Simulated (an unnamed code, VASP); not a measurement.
# MoS2 in two plane-wave programs

One calculation is typed for both programs; each brings its own data sets and cutoff. How far apart do they land? The cell is taken from a series of VASP runs on this material, whose earlier steps may have relaxed, scaled or displaced it; both programs get it as it stands.

Program: the unnamed code. Level of theory: plane waves, with VASP 6.6.1 beside it; zone-centre phonons at PBEsol. Results are calculated unless marked as measured.

**1. Starting point**

It takes space group P-6m2 (No. 187, hexagonal). The conventional cell has a = 3.184 Å, b = 3.184 Å, c = 17.335 Å, α = 90.00°, β = 90.00°, γ = 120.00°. Nearest to Mo lie 6 S at 2.40 Å. S has 3 Mo at 2.40 Å nearest. Farther neighbours and most contacts between anions are not listed.

**2. The unnamed code: zone-centre phonons, PBEsol**

The unnamed code runs on its default PAW (the set named soft_2) files.

Second derivatives magnify differences that forces hide, and they need a tight electronic threshold.

input.yaml

```yaml
crystal:
  lattice:
    - [3.184125998, 0.0, 0.0]
    - [-1.592062999, 2.757534003, 0.0]
    - [0.0, 0.0, 17.3346]
  atoms:
    - { symbol: Mo, position: [0.0, 0.0, 0.0] }
    - { symbol: S, position: [0.333333333, 0.666666667, 0.0890605251] }
    - { symbol: S, position: [0.333333333, 0.666666667, 0.9109394749] }
hamiltonian:
  xc: pbesol
  pseudopotentials: { kind: paw }
kpoints:
  mp_grid: { grid: [14, 14, 4] }
scf:
  occupations: { method: fixed }
phonons:
  method: dfpt
  qpoints: [[0, 0, 0]]
  dielectric: true
  rigid_motions: translations
```

Started as:

```console
$ dft run input.yaml --threads 4 --pin off --max-ram 9216MiB --backend cpu --events-out ev --progress --plain --runs-dir out
```

Numbers of over 12 decimals in the logs are rounded to 6 here.

The program printed:

```text
Engine: dft, aarch64-unknown-linux-gnu
Pseudopotentials: kind: paw
Pseudopotential: Mo, paw, valence charge 14, recommended cutoff 420 eV (normal), Mo.paw
Pseudopotential: S, paw, valence charge 6, recommended cutoff 420 eV (normal), S.paw
Functional definition: PBEsol
  exchange = pbesol_x
  correlation = pbesol_c
Crystal: 3 atoms, lattice volume = 152.204 Å³
Basis set: ecut = 420 eV, 3021 PW (Γ), exchange–correlation on 48×48×240 points (8 copies of the dense FFT grid, shifted against one another)
Bands: 17, of which v1, the nominal top of the filled ones, is band 13 counted from 1 (12 counted from 0)
Symmetry: 12 space group operations
k-points: 219 of 784 (irreducible under 2 space group operations, time reversal used)
Non-local potential: Mo, projectors of the file, l = 0: 3, l = 1: 2, l = 2: 2, l = 3: 1
Non-local potential: S, projectors of the file, l = 0: 2, l = 1: 2, l = 2: 2
PAW form: soft (Blöchl's): semilocal exchange-correlation on the pseudo side does not see the compensation charge
PAW frozen core: Mo, regenerated for the run's functional, and the local potential with it (the file was generated under x = pbe(κ = 0.804, μ = 0.219515), c = pbe(β = 0.066725))
PAW frozen core: S, regenerated for the run's functional, and the local potential with it (the file was generated under x = pbe(κ = 0.804, μ = 0.219515), c = pbe(β = 0.066725))
PAW one-centre angular grid: Mo, 590 points (default); XC on 64 Gauss nodes
PAW one-centre angular grid: S, 110 points (default); XC on 64 Gauss nodes
Initial density: superposition of atomic densities (neutral atoms: chi_scale 0, normalization atom), corrected by the library's trained network
Initial wavefunctions: pseudopotential atomic-orbital guess
Functional: x = pbesol(κ = 0.804, μ = 0.123457), c = pbesol(β = 0.046)
SCF iter   1: F=—  HF=-6670.122007 eV  |F-HF|=—  |Δ(HF+E_count)|=         —  Δρ=4.27e-3  dr2=3.43e-2  ethr=1.77e-3  ⟨swp⟩=6.2  Hψ=19884  notcnv=0  defer=394
preconditioner: auto → none  [insulator: Δε(μ)=1.568 eV  Ē_g=8.072 eV  n_scr=10 (ndim 8)  ℏωp=12.8 eV  f_vac=0.619  ε∞_Penn≈3.5]
SCF iter   2: F=—  HF=-6670.140681 eV  |F-HF|=—  |Δ(HF+E_count)|=   1.87e-2  Δρ=5.41e-3  dr2=1.31e-1  ethr=1.32e-4  ⟨swp⟩=3.7  Hψ=9560  notcnv=0  defer=438
SCF iter   3: F=—  HF=-6670.123635 eV  |F-HF|=—  |Δ(HF+E_count)|=   1.70e-2  Δρ=1.73e-3  dr2=5.59e-3  ethr=1.32e-4  ⟨swp⟩=3.0  Hψ=6095  notcnv=0  defer=438
SCF iter   4: F=—  HF=-6670.124640 eV  |F-HF|=—  |Δ(HF+E_count)|=   1.01e-3  Δρ=4.51e-4  dr2=1.09e-4  ethr=2.15e-5  ⟨swp⟩=2.2  Hψ=5254  notcnv=0  defer=438
SCF iter   5: F=—  HF=-6670.124789 eV  |F-HF|=—  |Δ(HF+E_count)|=   1.49e-4  Δρ=4.40e-5  dr2=2.55e-6  ethr=4.21e-7  ⟨swp⟩=2.1  Hψ=5943  notcnv=0  defer=438
SCF iter   6: F=—  HF=-6670.124734 eV  |F-HF|=—  |Δ(HF+E_count)|=   5.50e-5  Δρ=1.17e-5  dr2=9.71e-8  ethr=9.81e-9  ⟨swp⟩=2.3  Hψ=6920  notcnv=0  defer=252
SCF iter   7: F=—  HF=-6670.124735 eV  |F-HF|=—  |Δ(HF+E_count)|=   8.03e-8  Δρ=3.00e-6  dr2=7.44e-9  ethr=3.74e-10  ⟨swp⟩=2.3  Hψ=5963  notcnv=0  defer=256
SCF iter   8: F=—  HF=-6670.124735 eV  |F-HF|=—  |Δ(HF+E_count)|=   2.34e-8  Δρ=5.78e-7  dr2=3.27e-10  ethr=2.86e-11  ⟨swp⟩=2.5  Hψ=6792  notcnv=0  defer=256
SCF iter   9: F=-6670.124735 eV  HF=-6670.124735 eV  |F-HF|=7.82e-11  |Δ(HF+E_count)|=   1.45e-9  Δρ=1.17e-7  dr2=1.81e-11  ethr=1.00e-12  ⟨swp⟩=12.3  Hψ=30812  notcnv=0
SCF 1 converged in 9 iterations: F = -6670.124735 eV  dr2 = 1.81e-11
  greatest PAW one-centre occupation: 0.999 electrons in one spin orbital (limit 2), on the Mo atom at site 0 (counted from 0), in its partial waves of l = 0
NSCF: frozen V_eff on 1 k-points
DFPT response loops at Γ: preconditioner auto → none (the input reference at scf.mixing.eps_inf says where Resta's filter doesn't serve); β = 0.50; Broyden in place of MSR1
── the response to a field inside a basis, on 14×14×4 k-points: an SCF that follows is theirs, and a resumed run solves both again ──
Bands: 14, of which v1, the nominal top of the filled ones, is band 13 counted from 1 (12 counted from 0)
k-points: 112 of 784 (irreducible under 4 space group operations, time reversal used)
Initial density: handed on by an earlier stage of this run
Initial wavefunctions: pseudopotential atomic-orbital guess (no wavefunctions were taken with the density)
Eigensolver: Dense (112 Hₖ)
SCF iter   1: F=—  HF=-6670.119624 eV  |F-HF|=—  |Δ(HF+E_count)|=         —  Δρ=9.30e-5  dr2=2.25e-6  ethr=1.00e-1
preconditioner: auto → none  [insulator: Δε(μ)=1.564 eV  Ē_g=7.221 eV  n_scr=10 (ndim 8)  ℏωp=12.8 eV  f_vac=0.619  ε∞_Penn≈4.1]
SCF iter   2: F=—  HF=-6670.119625 eV  |F-HF|=—  |Δ(HF+E_count)|=   9.94e-7  Δρ=4.56e-5  dr2=6.59e-7  ethr=8.66e-9
SCF iter   3: F=—  HF=-6670.119626 eV  |F-HF|=—  |Δ(HF+E_count)|=   1.26e-6  Δρ=3.70e-5  dr2=6.40e-6  ethr=2.54e-9  recentre
SCF iter   4: F=-6670.119625 eV  HF=-6670.119625 eV  |F-HF|=1.23e-9  |Δ(HF+E_count)|=   8.92e-7  Δρ=3.08e-6  dr2=6.89e-9  ethr=2.54e-9
SCF 1 converged in 4 iterations: F = -6670.119625 eV  dr2 = 6.89e-9
DFPT response loops at Γ: mixed as the last ones told, above
SCF converged after 9 iterations
Free energy (F): -6670.124735 eV
Harris-Foulkes:  -6670.124735 eV  (|F-HF|=7.82e-11)
Internal energy: -6670.124735 eV  (E = F + TS)
E sigma→0 (E₀):  -6670.124735 eV
Fermi energy:    -0.241905 eV
--- Per-component energies (eV) ---
  E_band       = -429.619426
  E_kinetic    = 655.122687
  E_local      = -13094.719410  (includes V_loc(G=0)·N_el)
  E_nonlocal   = 201.311071
  E_hartree    = 6183.513302
  E_xc         = -375.067448
  E_vxc        = -403.728969  (∫ρ·V_xc dr)
  E_paw        = -4311.833226  (= ΣΔE_a)
  E_vpaw       = -154.631600  (= ΣTr[D̂ρ^β])
  E_aug_tail   = 0.000035  (compensation charges beyond the density's cutoff)
  E_ewald      = 4071.215056
  E_core_change = 0.333198  (= ΣΔE_core)
  E_smearing   = -0.000000  (= −TS)
  E_closure    = -0.000000  (closes the sum)
  Σ components = -6670.124735   (vs F -6670.124735, Δ=0.00e0)
--- Band table (eV; the first three rows and the last of 219) ---
  k-point 0: bands = [... 9 lower, -2.0165, -1.8880, -1.8880, -0.2419, 2.4606, 2.4606, 2.7729, 2.7729]
  k-point 1: bands = [... 9 lower, -2.0165, -1.8880, -1.8880, -0.2419, 2.4606, 2.4606, 2.7729, 2.7729]
  k-point 2: bands = [... 9 lower, -2.0165, -1.8880, -1.8880, -0.2419, 2.4606, 2.4606, 2.7729, 2.7729]
  k-point 218: bands = [... 9 lower, -3.5400, -3.1302, -1.8969, -0.8650, 1.8832, 2.5017, 2.8768, 4.3120]
--- Phonons (Γ-DFPT): 4 representative perturbations + reference, on 219 of 784 k-points (Σ response iterations 14) ---
  k mesh reduced under 2 symmetry operations, with k and −k counted as one. Each operation leaves every solved perturbation unchanged. A smaller set is not considered because the run solves the response to a homogeneous field
  ASR residual: 2.558e-4 → 0.000e0 eV/Å²; symmetrization residual: 8.933e-6 eV/Å²
  ASR residual per site (eV/Å²): 2.56e-4 5.17e-5 5.17e-5
  Γ frequencies (cm⁻¹): 0.00 0.00 0.00 281.78 281.78 379.67 379.67 404.53 465.64
  ε∞ (high-frequency dielectric tensor):
        6.007961     0.000000     0.000000
        0.000000     6.007961     0.000000
        0.000000     0.000000     1.411981
  ε⁰ (static dielectric tensor: ions relaxed, cell fixed):
        6.075398     0.000000     0.000000
        0.000000     6.075398    -0.000000
        0.000000    -0.000000     1.412526
  ε⁰ − ε∞ (ionic part):
        0.067437     0.000000     0.000000
        0.000000     0.067437    -0.000000
        0.000000    -0.000000     0.000544
  softest optical mode at Γ: 281.78 cm⁻¹; the repairs (sum rule, projections) moved no ω² at Γ by more than (1.19 cm⁻¹)²
  Born effective charges Z* (e; rows j = field, columns β = displacement):
    site 0:
        -1.07503   -0.00000    0.00000
        -0.00000   -1.07503    0.00000
         0.00000    0.00000   -0.11847
    site 1:
         0.53752    0.00000    0.00000
         0.00000    0.53752   -0.00000
         0.00000    0.00000    0.05923
    site 2:
         0.53752    0.00000   -0.00000
         0.00000    0.53752    0.00000
        -0.00000   -0.00000    0.05923
  Z* charge neutrality: 1.220e-3 e pre-enforcement
  solved inside a basis spanned on kpoints, on 14×14×4 k-points, its susceptibility summed on 18×18×4: ε∞ is read to err by 1.9e-2, Z* by 1.5e-2 e (field_mesh: kpoints solves on kpoints); Z* is corrected for what the basis lacks
  optical modes at Γ without the LO–TO term, one row a degenerate level:
      ω (cm⁻¹)  modes    IR ((D/Å)²/amu)
        281.78      2             0.0000
        379.67      2             1.3874
        404.53      1             0.0000
        465.64      1             0.0084
  optical modes at Γ + LO–TO along q̂ = [1.0000, 0.0000, 0.0000]:
      ω (cm⁻¹)  modes    IR ((D/Å)²/amu)
        281.78      2             0.0000
        379.67      1             0.6937
[...]
optical modes at Γ + LO–TO along q̂ = [0.0000, 1.0000, 0.0000]:
      ω (cm⁻¹)  modes    IR ((D/Å)²/amu)
[...]
379.67      1             0.6937
        381.79      1             0.6937
        404.53      1             0.0000
        465.64      1             0.0084
  optical modes at Γ + LO–TO along q̂ = [0.0000, 0.0000, 1.0000]:
      ω (cm⁻¹)  modes    IR ((D/Å)²/amu)
        281.78      2             0.0000
        379.67      2             1.3874
        404.53      1             0.0000
        465.73      1             0.0084
--- Phonons (arbitrary-q DFPT): 1 explicit q-point ---
  q = [0, 0, 0] (of the zone-centre solve; hermiticity 5.80e-7, symmetrization 5.66e-8): -0.00 0.00 0.00 281.78 281.78 379.67 379.67 404.53 465.64
  sum rule: each row above includes the acoustic sum rule's correction from the zone centre's row sums; it moved no ω² by more than (0.85 cm⁻¹)²
```

Run time: 1.8 min. Hardware: 4 threads of Arm Neoverse V2, shared host; peak memory 2.4 GiB.

In the SCF lines HF is the Harris–Foulkes energy and dr2 the Hartree energy of the density residual, in eV; the loop may stop once dr2 is under the threshold and the program's other checks hold. Hψ counts applications of the Hamiltonian.

(Continued in part 2 of 3.)

[Lines on the potential files, build, host, timing and source positions are cut from VASP's logs without a mark.]

[Logs are printed without paths, hosts, clocks, repeated set-up lines and the standing remarks that a program may print on its own settings, such as how far it seeks lower states.]

[Hosts, paths, dates, database ids (printed as entryN), source tags and the programs' standing remarks are cut or masked in the printed files.]
